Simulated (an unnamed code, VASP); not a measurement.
# Cross-check of Cs16Br15 (V_Br) between VASP and the unnamed code

Aim: how closely do two programs agree when they are given the same cell, functional and k mesh? The cell is taken from a series of runs on this material, whose earlier steps may have relaxed, scaled, displaced or heated it; both programs get it as it stands.

Method: plane waves, with VASP 6.6.1 beside it; PBE0 form with 33.6 % exact exchange, in the unnamed code.

In doubt: a hybrid run on one k-point (step 3), which bears on gaps, levels and energies.

## (1) The starting structure

The cell holds 31 atoms: 16 Cs and 15 Br. Cell: a = 12.407 Å, b = 12.407 Å, c = 12.407 Å, α = 60.0°, β = 60.0°, γ = 60.0°. It derives from CsBr (CsBr (Pm-3m)). Nearest the centre at fractional (0.375, 0.375, 0.375): Cs7 at 3.80 Å, Cs15 at 3.81 Å, Cs4 at 3.81 Å, Cs11 at 3.81 Å, Cs6 at 3.82 Å, Cs10 at 3.82 Å, Cs13 at 3.82 Å, Cs2 at 3.82 Å. The cell carries charge −1.

As a file:

```cif
data_structure
_symmetry_space_group_name_H-M 'P 1'
_symmetry_Int_Tables_number 1
_cell_length_a 12.4068
_cell_length_b 12.4068
_cell_length_c 12.4068
_cell_angle_alpha 60.000
_cell_angle_beta 60.000
_cell_angle_gamma 60.000
_cell_volume 1350.41
loop_
_atom_site_label
_atom_site_type_symbol
_atom_site_fract_x
_atom_site_fract_y
_atom_site_fract_z
_atom_site_occupancy
Cs1 Cs 0.99979 0.00017 0.99989 1
Cs2 Cs 0.24919 0.24981 0.24874 1
Cs3 Cs 0.00071 0.99943 0.49937 1
Cs4 Cs 0.24977 0.24874 0.75134 1
Cs5 Cs 0.00020 0.50019 0.99869 1
Cs6 Cs 0.24986 0.75171 0.24838 1
Cs7 Cs 0.99942 0.50042 0.49975 1
Cs8 Cs 0.25022 0.75009 0.74968 1
Cs9 Cs 0.50030 0.00003 0.99981 1
Cs10 Cs 0.75180 0.24960 0.24916 1
Cs11 Cs 0.50083 0.99865 0.49927 1
Cs12 Cs 0.75052 0.25005 0.74879 1
Cs13 Cs 0.50072 0.50035 0.99799 1
Cs14 Cs 0.75042 0.74926 0.24973 1
Cs15 Cs 0.50026 0.50029 0.50038 1
Cs16 Cs 0.74989 0.74988 0.74923 1
Br17 Br 0.12487 0.12533 0.12454 1
Br18 Br 0.12523 0.12451 0.62473 1
Br19 Br 0.37545 0.37451 0.87449 1
Br20 Br 0.12528 0.62488 0.12415 1
Br21 Br 0.37490 0.87506 0.37441 1
Br22 Br 0.12531 0.62495 0.62429 1
Br23 Br 0.37489 0.87480 0.87473 1
Br24 Br 0.62540 0.12457 0.12446 1
Br25 Br 0.87515 0.37511 0.37422 1
Br26 Br 0.62542 0.12453 0.62447 1
Br27 Br 0.87546 0.37490 0.87409 1
Br28 Br 0.62512 0.62506 0.12422 1
Br29 Br 0.87528 0.87497 0.37445 1
Br30 Br 0.62523 0.62511 0.62417 1
Br31 Br 0.87506 0.87470 0.87458 1
```

## (2) VASP: single point, PBE0 form with 33.6 % exact exchange

A single point takes one fixed geometry, so differences don't come from the geometry; what else differs is listed under the comparison.

Lines of VASP's logs that name or quote its potential files are left out.

The run reads the wave functions of an earlier VASP run, which isn't shown here.

Input file INCAR:

```
SYSTEM = Cs16Br15
PREC = Accurate
ENCUT = 400
EDIFF = 1E-06
NELM = 100
ISMEAR = 0
SIGMA = 0.01
LREAL = Auto
ALGO = Normal
LHFCALC = .TRUE.
AEXX = 0.336
GGA = PE
LASPH = .TRUE.
NELECT = 250
NBANDS = 146
PRECFOCK = Fast
LORBIT = 11
LWAVE = .FALSE.
LCHARG = .FALSE.
ISIF = 2
```

Input file POSCAR:

```
Cs16Br15
1.0
    0.0000000000      8.7729362445      8.7729362445
    8.7729362445      0.0000000000      8.7729362445
    8.7729362445      8.7729362445      0.0000000000
Cs Br
16 15
Direct
    0.9997927777      0.0001687845      0.9998906730
    0.2491949634      0.2498141893      0.2487373359
    0.0007149818      0.9994330228      0.4993655262
    0.2497707074      0.2487360905      0.7513354756
    0.0002019391      0.5001883154      0.9986906927
    0.2498615327      0.7517091171      0.2483790572
    0.9994243068      0.5004237435      0.4997549632
    0.2502192187      0.7500883768      0.7496767766
    0.5002990705      0.0000277580      0.9998075479
    0.7518021724      0.2495991396      0.2491563299
    0.5008264076      0.9986528847      0.4992737268
    0.7505154449      0.2500495363      0.7487912705
    0.5007228713      0.5003460563      0.9979851316
    0.7504246155      0.7492610044      0.2497250945
    0.5002624519      0.5002915269      0.5003759145
    0.7498920955      0.7498814441      0.7492287916
    0.1248738374      0.1253263630      0.1245371937
    0.1252286664      0.1245121642      0.6247255657
    0.3754521510      0.3745137334      0.8744873458
    0.1252757437      0.6248806425      0.1241469732
    0.3749009463      0.8750599918      0.3744148905
    0.1253131759      0.6249471022      0.6242877423
    0.3748895526      0.8748000948      0.8747333059
    0.6253981648      0.1245691214      0.1244553371
    0.8751451853      0.3751125038      0.3742155500
    0.6254159837      0.1245266451      0.6244695554
    0.8754590849      0.3749028672      0.8740854306
    0.6251150738      0.6250607106      0.1242220953
    0.8752776944      0.8749700331      0.3744507742
    0.6252336731      0.6251075589      0.6241700080
    0.8750559612      0.8746996652      0.8745844447
```

Input file KPOINTS:

```
Automatic mesh
0
Gamma
1 1 1
0 0 0
```

PAW data sets: Cs_sv and Br (PBE family, release 64).

Command:

```console
$ export OMP_NUM_THREADS=3
$ mpirun -np 1 vasp_gam
```

Numbers of over 12 decimals in the logs are rounded to 6 here.

The program printed:

```text
[banner, memory and clock lines left out]
running    1 mpi-ranks, on    1 nodes
[...]
Offloading initialized ...    1 GPUs detected
[...]
LDA part: xc-table for (Slater+PW92), standard interpolation
 found WAVECAR, reading the header
 POSCAR, INCAR and KPOINTS ok, starting setup
[...]
reading WAVECAR
 the WAVECAR file was read successfully
 initial charge from wavefunction
 entering main loop
       N       E                     dE             d eps       ncg     rms          rms(c)
DAV:   1    -0.119791341219E+03   -0.11979E+03   -0.11705E+01   308   0.894E+00    0.590E+00
DAV:   2    -0.119917631829E+03   -0.12629E+00   -0.34140E-01   312   0.102E+00    0.387E+00
DAV:   3    -0.119897677467E+03    0.19954E-01   -0.45792E-02   320   0.366E-01    0.237E+00
DAV:   4    -0.119884388828E+03    0.13289E-01   -0.16222E-02   312   0.266E-01    0.141E+00
[...]
DAV:  16    -0.119877135829E+03   -0.40390E-05   -0.14029E-05   190   0.147E-03    0.749E-03
DAV:  17    -0.119877137444E+03   -0.16151E-05   -0.52818E-06   192   0.139E-03    0.720E-03
DAV:  18    -0.119877137543E+03   -0.98993E-07   -0.13642E-06   190   0.141E-03
   1 F= -.11987714E+03 E0= -.11987714E+03  d E =-.261151E-20
```

OUTCAR, selected parts (step 2):

```text
  Total        2.7521492      2.7965230      2.8184130     -0.0458850      0.0052373      0.0054071
  in kB        3.2652590      3.3179058      3.3438770     -0.0544398      0.0062137      0.0064152
  external PRESSURE =       3.3090140 kB  Pullay stress =       0.0000000 kB

 POSITION                                       TOTAL-FORCE (eV/Angst)
 -----------------------------------------------------------------------------------
      8.77346     17.54310      8.77260        -0.000213      0.001653      0.001175
      4.37376      4.36833      4.37778         0.004773      0.008788      0.005753
     13.14886      4.38717      8.77423         0.000334     -0.004129      0.001358
      8.77356      8.78264      4.37337        -0.005269     -0.005627      0.008391
     13.14957      8.76322      4.38989        -0.000338      0.005689     -0.003422
      8.77371      4.37103      8.78672        -0.003711      0.007749     -0.006232
      8.77450     13.15220     13.15807        -0.003380      0.001924      0.001538
     13.15734      8.77202      8.77563        -0.003817      0.002872      0.002193
      8.77149     13.16034      4.38934        -0.000013     -0.004104     -0.003867
      4.37555      8.78135      8.78523         0.005703     -0.007287     -0.007044
     13.14121      8.77381     13.15484         0.008089     -0.003535      0.003892
      8.76277     13.15332      8.77789         0.005358     -0.000321      0.001176
     13.14476     13.14807      8.78231         0.003748      0.007268     -0.006391
      8.76404      8.77425     13.15665         0.003549      0.001110     -0.002028
[...]
-----------------------------------------------------------------------------------
    total drift:                               -0.013849     -0.009709     -0.003103

  FREE ENERGIE OF THE ION-ELECTRON SYSTEM (eV)
  ---------------------------------------------------
  free  energy   TOTEN  =      -119.8771375430 eV

  energy  without entropy=     -119.8771375430  energy(sigma->0) =     -119.87713754

[... 3 further parts left out ...]
[key lines of the parts left out:]
E-fermi :   2.6235
```

The run ends at a pressure of 0.33 GPa, with forces up to 0.062 eV/Å.

(Continued in part 2 of 2.)

[Lines on the potential files, build, host, timing and source positions are cut from VASP's logs without a mark.]

[Logs are printed without paths, hosts, clocks, repeated set-up lines and the standing remarks that a program may print on its own settings, such as how far it seeks lower states.]

[Hosts, paths, dates, database ids (printed as entryN), source tags and the programs' standing remarks are cut or masked in the printed files.]

[VASP runs that did not converge can be left out without a line of their own.]
